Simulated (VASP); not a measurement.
# LiCuOF (P4/mmm) in VASP: notebook, part 2 of 2

VASP 6.6.1. Earlier steps stand in the parts before.

## Step 4: Single point, r2SCAN

This run uses another cell than the first one, of 9.42 Å³/atom, 1.071 times its volume.

File POSCAR:

```
LiCuOF
1.0
    2.7479230333      0.0000000000      0.0000000000
    0.0000000000      2.7479230333      0.0000000000
    0.0000000000      0.0000000000      4.9883930000
Li Cu O F
1 1 1 1
Direct
    0.5000000000      0.5000000000      0.5000000000
    0.0000000000      0.0000000000      0.0000000000
    0.5000000000      0.5000000000      0.0000000000
    0.0000000000      0.0000000000      0.5000000000
```

File INCAR.step1:

```
SYSTEM = LiCuOF
ALGO = Normal
EDIFF = 1E-4
ENCUT = 520
GGA = PE
ISMEAR = 1
LASPH = .True.
LCHARG = .False.
LREAL = .False.
LWAVE = .True.
NBANDS = 22
NELM = 80
PREC = Accurate
SIGMA = 0.02
```

File INCAR.step2:

```
SYSTEM = LiCuOF
ALGO = Normal
EDIFF = 1E-6
ENCUT = 520
ISIF = 2
ISMEAR = 1
ISTART = 1
LASPH = .True.
LCHARG = .False.
LMIXTAU = .True.
LREAL = .False.
LWAVE = .False.
METAGGA = R2SCAN
NBANDS = 22
NELM = 80
PREC = Accurate
SIGMA = 0.02
```

File KPOINTS:

```
k-points
0
Gamma
  12 12 7
  0 0 0
```

Potentials or basis: VASP PAW PBE potentials, release 64 (Li_sv, Cu, O, F).

Launch:

```bash
> cat potpaw_PBE.64/Li_sv/POTCAR potpaw_PBE.64/Cu/POTCAR potpaw_PBE.64/O/POTCAR potpaw_PBE.64/F/POTCAR > POTCAR
> cp INCAR.step1 INCAR
> mpirun -np 1 vasp_std > vasp.out
> cp INCAR.step2 INCAR
> mpirun -np 1 vasp_std > vasp.out
```

OUTCAR:

```text
SYSTEM = LiCuOF
   EDIFF = 1E-6
   ENCUT = 520
   ISIF = 2
   ISMEAR = 1
   ISTART = 1
   LASPH = .True.
   LREAL = .False.
   METAGGA = R2SCAN
   NELM = 80
   PREC = Accurate

 ion  position               nearest neighbor table
   1  0.500  0.500  0.500-   4 1.94   4 1.94   4 1.94   4 1.94
   2  0.000  0.000  0.000-   3 1.94   3 1.94   3 1.94   3 1.94
   3  0.500  0.500  0.000-   2 1.94   2 1.94   2 1.94   2 1.94
   4  0.000  0.000  0.500-   1 1.94   1 1.94   1 1.94   1 1.94

  LATTYP: Found a simple tetragonal cell.
[... 792 lines left out ...]
     21      18.7166      0.00000
     22      20.7937      0.00000

 [... further k-points ...]
[... 5 lines left out ...]
  --------------------------------------------------------------------------------------
  -------------------------------------------------------------------------------------
  Total        0.3279732      0.3279732     -0.0839650     -0.0000000      0.0000000      0.0000000
  in kB       13.9501567     13.9501567     -3.5714068     -0.0000000      0.0000000      0.0000000
  external PRESSURE =       8.1096355 kB  Pullay stress =       0.0000000 kB

 VOLUME and BASIS-vectors are now :
 -----------------------------------------------------------------------------
  energy-cutoff  :      520.00
  volume of cell :       37.67
      direct lattice vectors                 reciprocal lattice vectors
     2.747923033  0.000000000  0.000000000     0.363911211  0.000000000  0.000000000
     0.000000000  2.747923033  0.000000000     0.000000000  0.363911211  0.000000000
     0.000000000  0.000000000  4.988393000     0.000000000  0.000000000  0.200465360

 POSITION                                       TOTAL-FORCE (eV/Angst)
 -----------------------------------------------------------------------------------
      1.37396      1.37396      2.49420         0.000000      0.000000      0.000000
      0.00000      0.00000      0.00000         0.000000      0.000000      0.000000
      1.37396      1.37396      0.00000         0.000000      0.000000      0.000000
      0.00000      0.00000      2.49420         0.000000      0.000000      0.000000
 -----------------------------------------------------------------------------------
    total drift:                               -0.000000     -0.000000     -0.000000

  FREE ENERGIE OF THE ION-ELECTRON SYSTEM (eV)
  ---------------------------------------------------
  free  energy   TOTEN  =       -29.7029726476 eV

  energy  without entropy=      -29.7028846309  energy(sigma->0) =      -29.70294331
```

OSZICAR.step1:

```text
N       E                     dE             d eps       ncg     rms          rms(c)
DAV:   1     0.225062092814E+03    0.22506E+03   -0.13615E+04  5242   0.164E+03
DAV:   2    -0.125654236057E+01   -0.22632E+03   -0.21109E+03  5304   0.387E+02
DAV:   3    -0.220746745939E+02   -0.20818E+02   -0.20389E+02  6966   0.112E+02
DAV:   4    -0.233331988080E+02   -0.12585E+01   -0.12468E+01  7534   0.190E+01
DAV:   5    -0.233490125799E+02   -0.15814E-01   -0.15809E-01  5974   0.225E+00    0.139E+01
DAV:   6    -0.209467230984E+02    0.24023E+01   -0.51738E+01  6686   0.103E+02    0.101E+01
DAV:   7    -0.190356231638E+02    0.19111E+01   -0.65732E+00  5956   0.100E+02    0.254E+00
DAV:   8    -0.190171645009E+02    0.18459E-01   -0.68837E-01  6700   0.662E+00    0.134E+00
DAV:   9    -0.189829060195E+02    0.34258E-01   -0.79416E-02  7496   0.744E+00    0.401E-01
DAV:  10    -0.189829849388E+02   -0.78919E-04   -0.14013E-02  6084   0.986E-01    0.359E-01
DAV:  11    -0.189817884270E+02    0.11965E-02   -0.69376E-03  7180   0.964E-01    0.139E-01
DAV:  12    -0.189817749353E+02    0.13492E-04   -0.10016E-03  7688   0.584E-01    0.120E-01
DAV:  13    -0.189815874744E+02    0.18746E-03   -0.32583E-04  5644   0.333E-01    0.265E-02
DAV:  14    -0.189815969033E+02   -0.94289E-05   -0.21327E-04  4132   0.113E-01
   1 F= -.18981597E+02 E0= -.18981561E+02  d E =-.107020E-03
```

Run time: 4.3 min. Hardware: 1 thread of AMD EPYC 7R43 (Zen 3), shared host; peak memory 0.19 GiB.

What came out:

```yaml
Free_energy: -29.7030 eV
Band_gap_on_the_k_mesh: none (metal or under the smearing width)
```

Caveat: the cutoff is under 1.25 times the usual one of these potentials, so pressure, stress and relaxed cells hold a basis-set (Pulay) error; the PAW data sets were made with another functional, which shifts forces and pressure a little; an odd number of electrons without spin polarisation forces a metal; a magnetic or distorted state may lie lower; the run has no spin polarisation; semilocal functionals often make such compounds metallic where correlation or magnetic order opens a gap, which also shifts bond lengths. With open d or f shells a metallic result of r2SCAN can be an artefact of self-interaction; +U or a hybrid may open a gap.

## Step 5: Single point, r2SCAN

This run uses another cell than the first one, of 9.74 Å³/atom, 1.108 times its volume.

POSCAR: that of step 4 with these lines changed.

```diff
@@ -2,4 +2,4 @@
 1.0
-    2.7479230333      0.0000000000      0.0000000000
-    0.0000000000      2.7479230333      0.0000000000
+    2.7944980000      0.0000000000      0.0000000000
+    0.0000000000      2.7944980000      0.0000000000
     0.0000000000      0.0000000000      4.9883930000
```

File INCAR.step1:

```
  ALGO = Normal
  EDIFF = 1E-4
  ENCUT = 520
  GGA = PE
  ISMEAR = 1
  LASPH = True
  LCHARG = False
  LREAL = False
  LWAVE = True
  NBANDS = 22
  NELM = 60
  PREC = Accurate
  SIGMA = 0.02
```

File INCAR.step2:

```
  ALGO = Normal
  EDIFF = 1E-7
  ENCUT = 520
  ISIF = 2
  ISMEAR = 1
  ISTART = 1
  LASPH = True
  LCHARG = False
  LMIXTAU = True
  LREAL = False
  LWAVE = False
  METAGGA = R2SCAN
  NBANDS = 22
  NELM = 60
  PREC = Accurate
  SIGMA = 0.02
```

File KPOINTS:

```
k-points
0
Gamma
  12 12 7
```

Launch:

```bash
> cat potpaw_PBE.64/Li_sv/POTCAR potpaw_PBE.64/Cu/POTCAR potpaw_PBE.64/O/POTCAR potpaw_PBE.64/F/POTCAR > POTCAR
> cp INCAR.step1 INCAR
> mpirun -np 1 vasp_std > vasp.out
> cp INCAR.step2 INCAR
> mpirun -np 1 vasp_std > vasp.out
```

Run time: 6.9 min. Hardware: 1 thread of AMD EPYC 7R43 (Zen 3), shared host; peak memory 0.21 GiB.

It converged, with:

```yaml
Free_energy: -29.6861 eV
Band_gap_on_the_k_mesh: none (metal or under the smearing width)
```

Levels at points of the mesh, in eV from the Fermi level:
```
           k point  band 11  band 12  band 13  band 14  band 15  band 16  band 17  band 18
(0.00, 0.00, 0.00)    -2.11    -1.81    -1.81    -1.80     3.36     9.12    10.66    15.08
(0.50, 0.00, 0.00)    -1.74    -1.26    -0.41     1.81     8.50     8.89     8.97    10.71
(0.50, 0.50, 0.00)    -2.30    -1.85    -1.61    -1.21     7.00    12.46    12.46    12.50
```

Caveat: the cutoff is under 1.25 times the usual one of these potentials, so pressure, stress and relaxed cells hold a basis-set (Pulay) error; the PAW data sets were made with another functional, which shifts forces and pressure a little; an odd number of electrons without spin polarisation forces a metal; a magnetic or distorted state may lie lower; the run has no spin polarisation; semilocal functionals often make such compounds metallic where correlation or magnetic order opens a gap, which also shifts bond lengths. With open d or f shells a metallic result of r2SCAN can be an artefact of self-interaction; +U or a hybrid may open a gap.

## Step 6: Summary

| cell | gap on the mesh (eV) |
| --- | --- |
| P4/mmm, 8.79 Å³/atom | none |
| P4/mmm, 9.1 Å³/atom | none |
| P4/mmm, 9.42 Å³/atom | none |
| P4/mmm, 9.74 Å³/atom | none |

Alike in all rows: task single point; level r2SCAN; potentials or basis VASP PAW PBE potentials, release 64 (Li_sv, Cu, O, F); no spin polarisation; k mesh 12 × 12 × 7; cutoff (eV) 520; smearing methfessel-paxton 0.02 eV.

Every run on the cell as given and a fine mesh finds a metal.

Caveats: the cutoff is under 1.25 times the usual one of these potentials, so pressure, stress and relaxed cells hold a basis-set (Pulay) error; the PAW data sets were made with another functional, which shifts forces and pressure a little; an odd number of electrons without spin polarisation forces a metal; a magnetic or distorted state may lie lower; the run has no spin polarisation; semilocal functionals often make such compounds metallic where correlation or magnetic order opens a gap, which also shifts bond lengths.

Total energies depend on the potentials used, so only differences within one code and one set of settings carry meaning.
